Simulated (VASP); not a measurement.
# Rb2Pd (I4/mmm) in VASP: further runs

The runs below take Rb2Pd through single point, with r2SCAN.

Program: VASP 6.6.1. These are calculated values, not measurements. Logs are shortened: lines on timing, memory, paths and dates and some standing lists are left out, and cuts for length are marked.

## (1) The cell of the first run

It takes space group I4/mmm (No. 139, tetragonal). The conventional cell has a = 5.656 Å, b = 5.656 Å, c = 8.370 Å, α = 90.00°, β = 90.00°, γ = 90.00°. Rb (site symmetry -4m2) has 4 Pd at 3.52 Å and 6 Rb at 4.00 to 4.19 Å within 4.6 Å. Within 4.6 Å of Pd (site symmetry 4/mmm) lie 8 Rb at 3.52 Å.

## (2) Single point, r2SCAN (strain -0.030 along x and y, +0.015 along z)

The input, POSCAR:

```
Rb2Pd
1.0
    0.0000000000      3.9995214600      4.1850662700
    3.9995214600      0.0000000000      4.1850662700
    3.9995214600      3.9995214600      0.0000000000
Rb Pd
2 1
Direct
    0.2500000000      0.2500000000      0.2500000000
    0.7500000000      0.7500000000      0.7500000000
    0.0000000000      0.0000000000      0.0000000000
```

The input, INCAR.step1:

```
PREC = Accurate
ENCUT = 520
ISMEAR = 0
SIGMA = 0.05
LREAL = False
LASPH = True
NELM = 80
NBANDS = 21
GGA = PE
ALGO = Normal
EDIFF = 1E-4
LWAVE = True
LCHARG = False
```

The input, INCAR.step2:

```
PREC = Accurate
ENCUT = 520
EDIFF = 1E-6
ISMEAR = 0
SIGMA = 0.05
LREAL = False
LASPH = True
NELM = 80
ALGO = Normal
ISIF = 2
LWAVE = False
LCHARG = False
METAGGA = R2SCAN
LMIXTAU = True
NBANDS = 21
ISTART = 1
```

The input, KPOINTS:

```
regular mesh
0
Gamma
  6 6 6
```

Potentials or basis: VASP PAW PBE potentials, release 64 (Rb_sv, Pd).

Launch:

```
> cat potpaw_PBE.64/Rb_sv/POTCAR potpaw_PBE.64/Pd/POTCAR > POTCAR
> cp INCAR.step1 INCAR
> mpirun -np 1 vasp_std > vasp.out
> cp INCAR.step2 INCAR
> mpirun -np 1 vasp_std > vasp.out
```

OUTCAR:

```text
PREC = Accurate
   ENCUT = 520
   EDIFF = 1E-6
   ISMEAR = 0
   LREAL = False
   LASPH = True
   NELM = 80
   ISIF = 2
   METAGGA = R2SCAN
   ISTART = 1

 ion  position               nearest neighbor table
   1  0.250  0.250  0.250-   3 3.52   3 3.52   3 3.52   3 3.52   2 4.00   2 4.00   2 4.00   2 4.00
                             2 4.19   2 4.19
   2  0.750  0.750  0.750-   3 3.52   3 3.52   3 3.52   3 3.52   1 4.00   1 4.00   1 4.00   1 4.00
                             1 4.19   1 4.19
   3  0.000  0.000  0.000-   2 3.52   2 3.52   2 3.52   1 3.52   2 3.52   1 3.52   1 3.52   1 3.52

  LATTYP: Found a body centered tetragonal cell.
 ALAT       =     5.6561774917
 C/A-ratio  =     1.4798214081

  Lattice vectors:

 A1 = (  -3.9995214600,   0.0000000000,   4.1850662700)
 A2 = (   3.9995214600,   0.0000000000,   4.1850662700)
 A3 = (   0.0000000000,   3.9995214600,  -4.1850662700)

Analysis of symmetry for initial positions (statically):
=====================================================================
 Subroutine PRICEL returns:
 Original cell was already a primitive cell.

 Routine SETGRP: Setting up the symmetry group for a
 body centered tetragonal supercell.

 Subroutine GETGRP returns: Found 16 space group operations
 (whereof 16 operations were pure point group operations)
 out of a pool of 16 trial point group operations.

The static configuration has the point symmetry D_4h.

Analysis of symmetry for dynamics (positions and initial velocities):
=====================================================================
 Subroutine PRICEL returns:
 Original cell was already a primitive cell.

 Routine SETGRP: Setting up the symmetry group for a
 body centered tetragonal supercell.

 Subroutine GETGRP returns: Found 16 space group operations
 (whereof 16 operations were pure point group operations)
 out of a pool of 16 trial point group operations.

The dynamic configuration has the point symmetry D_4h.

 Subroutine INISYM returns: Found 16 space group operations
 (whereof 16 operations are pure point group operations),
 and found     1 'primitive' translations

----------------------------------------------------------------------------------------

                                     Primitive cell

  volume of cell :     133.8901

  direct lattice vectors                    reciprocal lattice vectors
     0.000000000  3.999521460  4.185066270    -0.125014956  0.125014956  0.119472421
     3.999521460  0.000000000  4.185066270     0.125014956 -0.125014956  0.119472421
     3.999521460  3.999521460  0.000000000     0.125014956  0.125014956 -0.119472421

  length of vectors
     5.788864448  5.788864448  5.656177492     0.213380266  0.213380266  0.213380266

  position of ions in fractional coordinates (direct lattice)
     0.250000000  0.250000000  0.250000000
     0.750000000  0.750000000  0.750000000
     0.000000000  0.000000000  0.000000000

  ion indices of the primitive-cell ions
   primitive index   ion index
                 1           1
                 2           2
                 3           3

----------------------------------------------------------------------------------------

 KPOINTS: regular mesh

Automatic generation of k-mesh.
 Grid dimensions read from file:
 generate k-points for:    6    6    6

 Generating k-lattice:

  Cartesian coordinates                     Fractional coordinates (reciprocal lattice)
    -0.020835826  0.020835826  0.019912070     0.166666667  0.000000000  0.000000000
     0.020835826 -0.020835826  0.019912070     0.000000000  0.166666667  0.000000000
     0.020835826  0.020835826 -0.019912070    -0.000000000 -0.000000000  0.166666667

  Length of vectors
     0.035563378  0.035563378  0.035563378

  Shift w.r.t. Gamma in fractional coordinates (k-lattice)
     0.000000000  0.000000000  0.000000000

 Subroutine IBZKPT returns following result:
 ===========================================

 Found     30 irreducible k-points:

 Following reciprocal coordinates:
            Coordinates               Weight
  0.000000  0.000000  0.000000      1.000000
  0.166667 -0.000000  0.000000      8.000000
  0.333333  0.000000  0.000000      8.000000
  0.500000 -0.000000  0.000000      4.000000
  0.166667  0.166667  0.000000      2.000000
  0.333333  0.166667  0.000000      8.000000
[... 16 lines left out ...]
  0.333333  0.000000  0.333333      4.000000
  0.500000 -0.000000  0.333333     16.000000
 [... further k-points ...]
   k-points           NKPTS =     30   k-points in BZ     NKDIM =     30   number of bands    NBANDS=     21
   number of dos      NEDOS =    301   number of ions     NIONS =      3
   total plane-waves  NPLWV =  96768
   dimension x,y,z NGX =    48 NGY =   48 NGZ =   42
   dimension x,y,z NGXF=    96 NGYF=   96 NGZF=   84
   ions per type =               2   1
   NGX,Y,Z   is equivalent  to a cutoff of  13.78, 13.78, 12.34 a.u.
   NGXF,Y,Z  is equivalent  to a cutoff of  27.57, 27.57, 24.69 a.u.
 SYSTEM =  unknown system
   PREC   = accura    normal or accurate (medium, high low for compatibility)
   ISTART =      1    job   : 0-new  1-cont  2-samecut
   ICHARG =      0    charge: 1-file 2-atom 10-const
   ISPIN  =      1    spin polarized calculation?
   LNONCOLLINEAR =      F non collinear calculations
   LSORBIT =      F    spin-orbit coupling
   LASPH  =      T    aspherical Exc in radial PAW
   ENCUT  =  520.0 eV  38.22 Ry    6.18 a.u.  10.76 10.76 10.52*2*pi/ulx,y,z
   NELM   =     80;   NELMIN=  2; NELMDL=  0     # of ELM steps
   EDIFF  = 0.1E-05   stopping-criterion for ELM
   LREAL  =      F    real-space projection
[... 7 lines left out ...]
   TEBEG  =    0.0;   TEEND  =   0.0 temperature during run
   PSTRESS=    0.0 pullay stress
   NELECT =      28.0000    total number of electrons
   NUPDOWN=      -1.0000    fix difference up-down
   EMIN   =  10.00;   EMAX   =-10.00  energy-range for DOS
   EFERMI =   0.00;   METHOD = LEGACY
   ISMEAR =     0;   SIGMA  =   0.05  broadening in eV -4-tet -1-fermi 0-gaus
   EFERMI_NEDOS =   21; number of points for ismear=-14 and -15
   IALGO  =     38    algorithm
   IMIX   =      4    mixing-type and parameters
     AMIX     =   0.40;   BMIX     =  1.00
     AMIX_MAG =   1.60;   BMIX_MAG =  1.00
  volume/ion in A,a.u.               =      44.63       301.18
  Fermi-wavevector in a.u.,A,eV,Ry     =   0.971728  1.836300 12.847373  0.944255
  Thomas-Fermi vector in A             =   2.101969
   LORBIT       =      0    0 simple, 1 ext, 2 COOP (PROOUT), +10 PAW based schemes
   METAGGA = R2SCAN    functional components
   LHFCALC =     F    Hartree Fock is set to
   AEXX    =    0.0000 exact exchange contribution
   IVDW    =     0    specifies the selected vdW correction
   LEPSILON=     F    determine dielectric tensor
   LRPA    =     F    only Hartree local field effects (RPA)
 non-spin polarized calculation
 Gauss-broadening in eV      SIGMA  =   0.05
  energy-cutoff  :      520.00
  volume of cell :      133.89
 maximum number of plane-waves:      3632
 NGX is ok and might be reduce to    48
   NGX = 21   NGY = 21   NGZ = 21

 number of electron      28.0000001 magnetization

 Free energy of the ion-electron system (eV)
  ---------------------------------------------------
  ext. energy  EPLUGINS =         0.00000000
  ---------------------------------------------------
  free energy    TOTEN  =       -50.44758011 eV

  energy without entropy =      -50.44758011  energy(sigma->0) =      -50.44758011

 E-fermi :   1.0448     XC(G=0):  -7.5286

 val. band max:        0.7303367574   @ k =   0.5000   0.0000   0.5000
 cond. band min:       1.7302531612   @ k =   0.5000  -0.0000   0.0000
 fundamental gap:      0.9999164037
 Fermi energy:         1.0448232678

 k-point     1 :       0.0000    0.0000    0.0000
  band No.  band energies     occupation
      1     -27.7803      2.00000
      2     -27.7100      2.00000
      3     -11.5004      2.00000
      4     -11.5004      2.00000
      5     -11.3873      2.00000
      6     -11.2037      2.00000
[... 13 lines left out ...]
     20       5.5251      0.00000
     21       8.7014      0.00000

 k-point     2 :       0.1667   -0.0000    0.0000
  band No.  band energies     occupation
      1     -27.7754      2.00000
      2     -27.7146      2.00000
      3     -11.4831      2.00000
      4     -11.4801      2.00000
      5     -11.3775      2.00000
      6     -11.2213      2.00000
[... 13 lines left out ...]
     20       6.3354      0.00000
     21       7.7123      0.00000

 k-point     3 :       0.3333    0.0000    0.0000
  band No.  band energies     occupation
      1     -27.7623      2.00000
      2     -27.7272      2.00000
      3     -11.4350      2.00000
      4     -11.4235      2.00000
      5     -11.3497      2.00000
      6     -11.2814      2.00000
[... 13 lines left out ...]
     20       6.3018      0.00000
     21       6.7921      0.00000

 k-point     4 :       0.5000   -0.0000    0.0000
  band No.  band energies     occupation
      1     -27.7447      2.00000
      2     -27.7445      2.00000
      3     -11.3696      2.00000
      4     -11.3583      2.00000
      5     -11.3448      2.00000
      6     -11.3415      2.00000
[... 13 lines left out ...]
     20       5.8345      0.00000
     21       6.4152      0.00000

 k-point     5 :       0.1667    0.1667    0.0000
  band No.  band energies     occupation
      1     -27.7761      2.00000
      2     -27.7138      2.00000
      3     -11.5096      2.00000
      4     -11.5096      2.00000
      5     -11.3221      2.00000
      6     -11.2870      2.00000
[... 13 lines left out ...]
     20       6.5099      0.00000
     21       7.4576      0.00000
[... 382 lines left out ...]
     20       6.3136      0.00000
     21       6.7510      0.00000

 k-point    22 :      -0.3333    0.5000    0.1667
  band No.  band energies     occupation
      1     -27.7569      2.00000
      2     -27.7319      2.00000
      3     -11.5580      2.00000
      4     -11.5031      2.00000
      5     -11.4399      2.00000
      6     -11.2548      2.00000
[... 13 lines left out ...]
     20       6.1901      0.00000
     21       6.5872      0.00000

 k-point    23 :       0.3333    0.0000    0.3333
  band No.  band energies     occupation
      1     -27.7591      2.00000
      2     -27.7299      2.00000
      3     -11.5442      2.00000
      4     -11.5117      2.00000
      5     -11.4289      2.00000
      6     -11.2080      2.00000
[... 13 lines left out ...]
     20       5.8445      0.00000
     21       6.8580      0.00000

 k-point    24 :       0.5000   -0.0000    0.3333
  band No.  band energies     occupation
      1     -27.7511      2.00000
      2     -27.7376      2.00000
      3     -11.5813      2.00000
      4     -11.5324      2.00000
      5     -11.4262      2.00000
      6     -11.1831      2.00000
[... 13 lines left out ...]
     20       5.8584      0.00000
     21       6.5027      0.00000

 [... further k-points ...]
[... 5 lines left out ...]
  --------------------------------------------------------------------------------------
  -------------------------------------------------------------------------------------
  Total        0.1111341      0.1111341     -0.4772106      0.0000000      0.0000000      0.0000000
  in kB        1.3298711      1.3298711     -5.7104754      0.0000000      0.0000000      0.0000000
  external PRESSURE =      -1.0169111 kB  Pullay stress =       0.0000000 kB

 VOLUME and BASIS-vectors are now :
 -----------------------------------------------------------------------------
  energy-cutoff  :      520.00
  volume of cell :      133.89
      direct lattice vectors                 reciprocal lattice vectors
     0.000000000  3.999521460  4.185066270    -0.125014956  0.125014956  0.119472421
     3.999521460  0.000000000  4.185066270     0.125014956 -0.125014956  0.119472421
     3.999521460  3.999521460  0.000000000     0.125014956  0.125014956 -0.119472421

 POSITION                                       TOTAL-FORCE (eV/Angst)
 -----------------------------------------------------------------------------------
      1.99976      1.99976      2.09253         0.000000     -0.000000      0.000000
      5.99928      5.99928      6.27760         0.000000     -0.000000     -0.000000
      0.00000      0.00000      0.00000        -0.000000      0.000000      0.000000
 -----------------------------------------------------------------------------------
    total drift:                               -0.000000     -0.000000      0.000000

  FREE ENERGIE OF THE ION-ELECTRON SYSTEM (eV)
  ---------------------------------------------------
  free  energy   TOTEN  =       -50.4475801077 eV

  energy  without entropy=      -50.4475801077  energy(sigma->0) =      -50.44758011
```

Wall time 9.4 min (1 thread of Intel Xeon 8259CL, shared host); peak memory 0.38 GiB.

Results:

```
Free energy            : -50.4476 eV
Pressure               : -0.1 GPa
Band gap on the k mesh : 1.00 eV (least direct gap 1.08 eV)
```

Levels at points of the mesh, in eV from the valence-band top:
| k point | band 12 | band 13 | band 14 | band 15 | band 16 | band 17 |
| --- | --- | --- | --- | --- | --- | --- |
| (0.00, 0.00, 0.00) | -0.61 | -0.61 | -0.60 | 2.52 | 2.69 | 2.69 |
| (0.50, 0.00, 0.00) | -0.64 | -0.62 | -0.37 | 1.00 | 3.38 | 3.59 |
| (0.50, 0.50, 0.00) | -0.66 | -0.60 | -0.06 | 1.03 | 2.55 | 3.91 |
| (0.50, 0.00, 0.50) | -0.62 | -0.62 | 0.00 | 1.19 | 2.62 | 3.70 |

Caveat: the cell differs from its parent crystal (strain -0.030 along x and y, +0.015 along z); the PAW data sets were made with another functional, which shifts forces and pressure a little.

## (3) Single point, r2SCAN (strain -0.030 along x and y, +0.030 along z)

The input, POSCAR:

```
Rb2Pd
1.0
    0.0000000000      3.9995214600      4.2469145400
    3.9995214600      0.0000000000      4.2469145400
    3.9995214600      3.9995214600      0.0000000000
Rb Pd
2 1
Direct
    0.2500000000      0.2500000000      0.2500000000
    0.7500000000      0.7500000000      0.7500000000
    0.0000000000      0.0000000000      0.0000000000
```

The input, INCAR.step1:

```
  PREC = Accurate
  ENCUT = 520
  ISMEAR = 0
  SIGMA = 0.05
  LREAL = F
  LASPH = T
  NELM = 100
  NBANDS = 21
  GGA = PE
  ALGO = Normal
  EDIFF = 1E-4
  LWAVE = T
  LCHARG = F
```

The input, INCAR.step2:

```
  PREC = Accurate
  ENCUT = 520
  EDIFF = 1E-7
  ISMEAR = 0
  SIGMA = 0.05
  LREAL = F
  LASPH = T
  NELM = 100
  ALGO = Normal
  ISIF = 2
  LWAVE = F
  LCHARG = F
  METAGGA = R2SCAN
  LMIXTAU = T
  NBANDS = 21
  ISTART = 1
```

KPOINTS is that of step 2.

Potentials or basis: VASP PAW PBE potentials, release 64 (Rb_sv, Pd).

Launch:

```
> cat potpaw_PBE.64/Rb_sv/POTCAR potpaw_PBE.64/Pd/POTCAR > POTCAR
> cp INCAR.step1 INCAR
> mpirun -np 1 vasp_std > vasp.out
> cp INCAR.step2 INCAR
> mpirun -np 1 vasp_std > vasp.out
```

Run time: 14 min. Hardware: 1 thread of Intel Xeon 8259CL, shared host; peak memory 0.38 GiB.

It converged, with:

- Free energy: -50.4389 eV
- Pressure: -0.2 GPa
- Band gap on the k mesh: 0.98 eV (least direct gap 1.06 eV)

Stress tensor (GPa, compression positive):
```
 0.07  0.00  0.00
 0.00  0.07  0.00
 0.00  0.00 -0.87
```

Levels at points of the mesh, in eV from the valence-band top:
```tsv
k point	band 11	band 12	band 13	band 14	band 15	band 16	band 17	band 18
(0.00, 0.00, 0.00)	-0.68	-0.59	-0.59	-0.58	2.49	2.71	2.71	4.44
(0.50, 0.00, 0.00)	-0.66	-0.63	-0.60	-0.37	0.99	3.32	3.60	4.69
(0.50, 0.50, 0.00)	-0.65	-0.65	-0.58	-0.08	0.98	2.53	3.90	3.90
(0.50, 0.00, 0.50)	-0.62	-0.61	-0.59	0.00	1.20	2.61	3.63	3.69
```

Caveat: the cell differs from its parent crystal (strain -0.030 along x and y, +0.030 along z); the PAW data sets were made with another functional, which shifts forces and pressure a little.

## (4) Single point, r2SCAN (strain +0.000 along x and y, -0.030 along z)

The input, POSCAR:

```
Rb2Pd
1.0
    0.0000000000      4.1232180000      3.9995214600
    4.1232180000      0.0000000000      3.9995214600
    4.1232180000      4.1232180000      0.0000000000
Rb Pd
2 1
Direct
    0.2500000000      0.2500000000      0.2500000000
    0.7500000000      0.7500000000      0.7500000000
    0.0000000000      0.0000000000      0.0000000000
```

The input, INCAR.step1:

```
ALGO = Normal
EDIFF = 1E-4
ENCUT = 520
GGA = PE
ISMEAR = 0
LASPH = T
LCHARG = F
LREAL = F
LWAVE = T
NBANDS = 21
NELM = 100
PREC = Accurate
SIGMA = 0.05
```

The input, INCAR.step2:

```
ALGO = Normal
EDIFF = 1E-7
ENCUT = 520
ISIF = 2
ISMEAR = 0
ISTART = 1
LASPH = T
LCHARG = F
LMIXTAU = T
LREAL = F
LWAVE = F
METAGGA = R2SCAN
NBANDS = 21
NELM = 100
PREC = Accurate
SIGMA = 0.05
```

The input, KPOINTS:

```
k-points
0
Gamma
  6 6 6
```

Launch:

```
> cat potpaw_PBE.64/Rb_sv/POTCAR potpaw_PBE.64/Pd/POTCAR > POTCAR
> cp INCAR.step1 INCAR
> mpirun -np 1 vasp_std > vasp.out
> cp INCAR.step2 INCAR
> mpirun -np 1 vasp_std > vasp.out
```

It took 15 min on 1 thread of Intel Xeon 8259CL, shared host; peak memory 0.41 GiB.

Results (log left out):

```
Free energy            : -50.4505 eV
Pressure               : -0.2 GPa
Band gap on the k mesh : 1.00 eV (least direct gap 1.13 eV)
```

Stress tensor (GPa, compression positive):
```
-0.39  0.00  0.00
 0.00 -0.39  0.00
 0.00  0.00  0.06
```

Levels at points of the mesh, in eV from the valence-band top:
| k point | band 12 | band 13 | band 14 | band 15 | band 16 | band 17 |
| --- | --- | --- | --- | --- | --- | --- |
| (0.00, 0.00, 0.00) | -0.59 | -0.58 | -0.58 | 2.61 | 2.61 | 2.71 |
| (0.50, 0.00, 0.00) | -0.62 | -0.60 | -0.37 | 1.00 | 3.40 | 3.54 |
| (0.50, 0.50, 0.00) | -0.60 | -0.60 | 0.00 | 1.21 | 2.61 | 3.66 |
| (0.50, 0.00, 0.50) | -0.62 | -0.59 | -0.03 | 1.10 | 2.57 | 3.76 |

Caveat: the cell differs from its parent crystal (strain +0.000 along x and y, -0.030 along z); the PAW data sets were made with another functional, which shifts forces and pressure a little.

## (5) Overview

```csv
cell,gap on the mesh (eV),pressure (GPa)
"a = 5.789, b = 5.789, c = 5.656 Å, angles 60.8, 60.8, 58.5°, 3 atoms",1.00,-0.1
"a = 5.834, b = 5.834, c = 5.656 Å, angles 61.0, 61.0, 58.0°, 3 atoms",0.98,-0.2
"a = 5.744, b = 5.744, c = 5.831 Å, angles 59.5, 59.5, 61.0°, 3 atoms",1.00,-0.2
```

Alike in all rows: task single point; level r2SCAN; potentials or basis VASP PAW PBE potentials, release 64 (Rb_sv, Pd); no spin polarisation; k mesh 6 × 6 × 6; cutoff (eV) 520; smearing gaussian 0.05 eV.

Caveats: the PAW data sets were made with another functional, which shifts forces and pressure a little.

Absolute energies hang on the potentials; compare differences alone.
